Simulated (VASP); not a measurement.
Write the native input for VASP 6.6.1 that does the following.

```
Task                   : electric field gradients
Functional             : r2SCAN
Potentials or basis    : VASP PAW PBE potentials, release 64 (Li_sv, V_sv, Si, Ge_d, O)
Cutoff                 : 520 eV
k mesh                 : 4 × 4 × 5
Occupations            : fermi-dirac, width 0.02 eV
Spin                   : no spin polarisation
Dipole correction      : no
Further INCAR settings : LREAL = Auto; ALGO = Normal; EDIFF = 1e-08; NBANDS = 69
```

The system is Li2V2SiGeO10.

```
Li V Si Ge O
1.0
     4.51424   -4.55429    0.00000
     4.51424    4.55429    0.00000
     0.00000    0.00000    4.66679
Li V Si Ge O
2 2 1 1 10
Direct
  0.23994 0.76006 0.00000
  0.76006 0.23994 0.00000
  0.50000 0.00000 0.60886
  0.00000 0.50000 0.39114
  0.00000 0.00000 0.50000
  0.50000 0.50000 0.50000
  0.00497 0.79109 0.29431
  0.20891 0.99503 0.70569
  0.50000 0.00000 0.25904
  0.79109 0.00497 0.70569
  0.99503 0.20891 0.29431
  0.50716 0.28092 0.72950
  0.71908 0.49284 0.27050
  0.28092 0.50716 0.27050
  0.00000 0.50000 0.74096
  0.49284 0.71908 0.72950
```

These files were run (other wordings do the same):

POSCAR

```
Li2V2SiGeO10
1.0
    4.5142390000     -4.5542910000      0.0000000000
    4.5142390000      4.5542910000      0.0000000000
    0.0000000000      0.0000000000      4.6667860000
Li V Si Ge O
2 2 1 1 10
Direct
    0.2399400000      0.7600600000      0.0000000000
    0.7600600000      0.2399400000      0.0000000000
    0.5000000000      0.0000000000      0.6088580000
    0.0000000000      0.5000000000      0.3911420000
    0.0000000000      0.0000000000      0.5000000000
    0.5000000000      0.5000000000      0.5000000000
    0.0049720000      0.7910870000      0.2943150000
    0.2089130000      0.9950280000      0.7056850000
    0.5000000000      0.0000000000      0.2590350000
    0.7910870000      0.0049720000      0.7056850000
    0.9950280000      0.2089130000      0.2943150000
    0.5071640000      0.2809200000      0.7294990000
    0.7190800000      0.4928360000      0.2705010000
    0.2809200000      0.5071640000      0.2705010000
    0.0000000000      0.5000000000      0.7409650000
    0.4928360000      0.7190800000      0.7294990000
```

INCAR.step1

```
SYSTEM = Li2V2SiGeO10
  PREC = Accurate
  ENCUT = 520
  ISMEAR = -1
  SIGMA = 0.02
  LREAL = Auto
  LASPH = .TRUE.
  NELM = 100
  NBANDS = 69
  GGA = PE
  ALGO = Normal
  EDIFF = 1E-4
  LWAVE = .TRUE.
  LCHARG = .FALSE.
```

INCAR.step2

```
SYSTEM = Li2V2SiGeO10
  PREC = Accurate
  ENCUT = 520
  EDIFF = 1E-8
  ISMEAR = -1
  SIGMA = 0.02
  LREAL = Auto
  LASPH = .TRUE.
  NELM = 100
  ALGO = Normal
  ISIF = 2
  LWAVE = .FALSE.
  LCHARG = .FALSE.
  METAGGA = R2SCAN
  LMIXTAU = .TRUE.
  LEFG = .TRUE.
  NBANDS = 69
  ISTART = 1
```

KPOINTS

```
Automatic mesh
0
G
  4 4 5
  0 0 0
```

Potentials or basis: VASP PAW PBE potentials, release 64 (Li_sv, V_sv, Si, Ge_d, O).

Command:

```bash
$ cat potpaw_PBE.64/Li_sv/POTCAR potpaw_PBE.64/V_sv/POTCAR potpaw_PBE.64/Si/POTCAR potpaw_PBE.64/Ge_d/POTCAR potpaw_PBE.64/O/POTCAR > POTCAR
$ cp INCAR.step1 INCAR
$ mpirun -np 1 vasp_std > vasp.out
$ cp INCAR.step2 INCAR
$ mpirun -np 1 vasp_std > vasp.out
```

It gave:

```json
{
  "Largest force": "1.219 eV/Å",
  "Band gap on the k mesh": "1.82 eV (least direct gap 2.09 eV)",
  "Largest electric field gradient by atom": "Li +1.5; V +33.2; Si -11.8; Ge -22.9; O +69.5, -7.0, +96.7 (each value once) V/Å²"
}
```

Caveat: without QUAD_EFG the Cq values of the log hold for a quadrupole moment of 1 mb, not for the nuclei; the PAW data sets were made with another functional, which shifts forces and pressure a little.

Run time: 13 min on 1 thread of Intel(R) Xeon(R) 6975P-C (Granite Rapids), with other jobs on the host, peak memory 0.41 GiB.
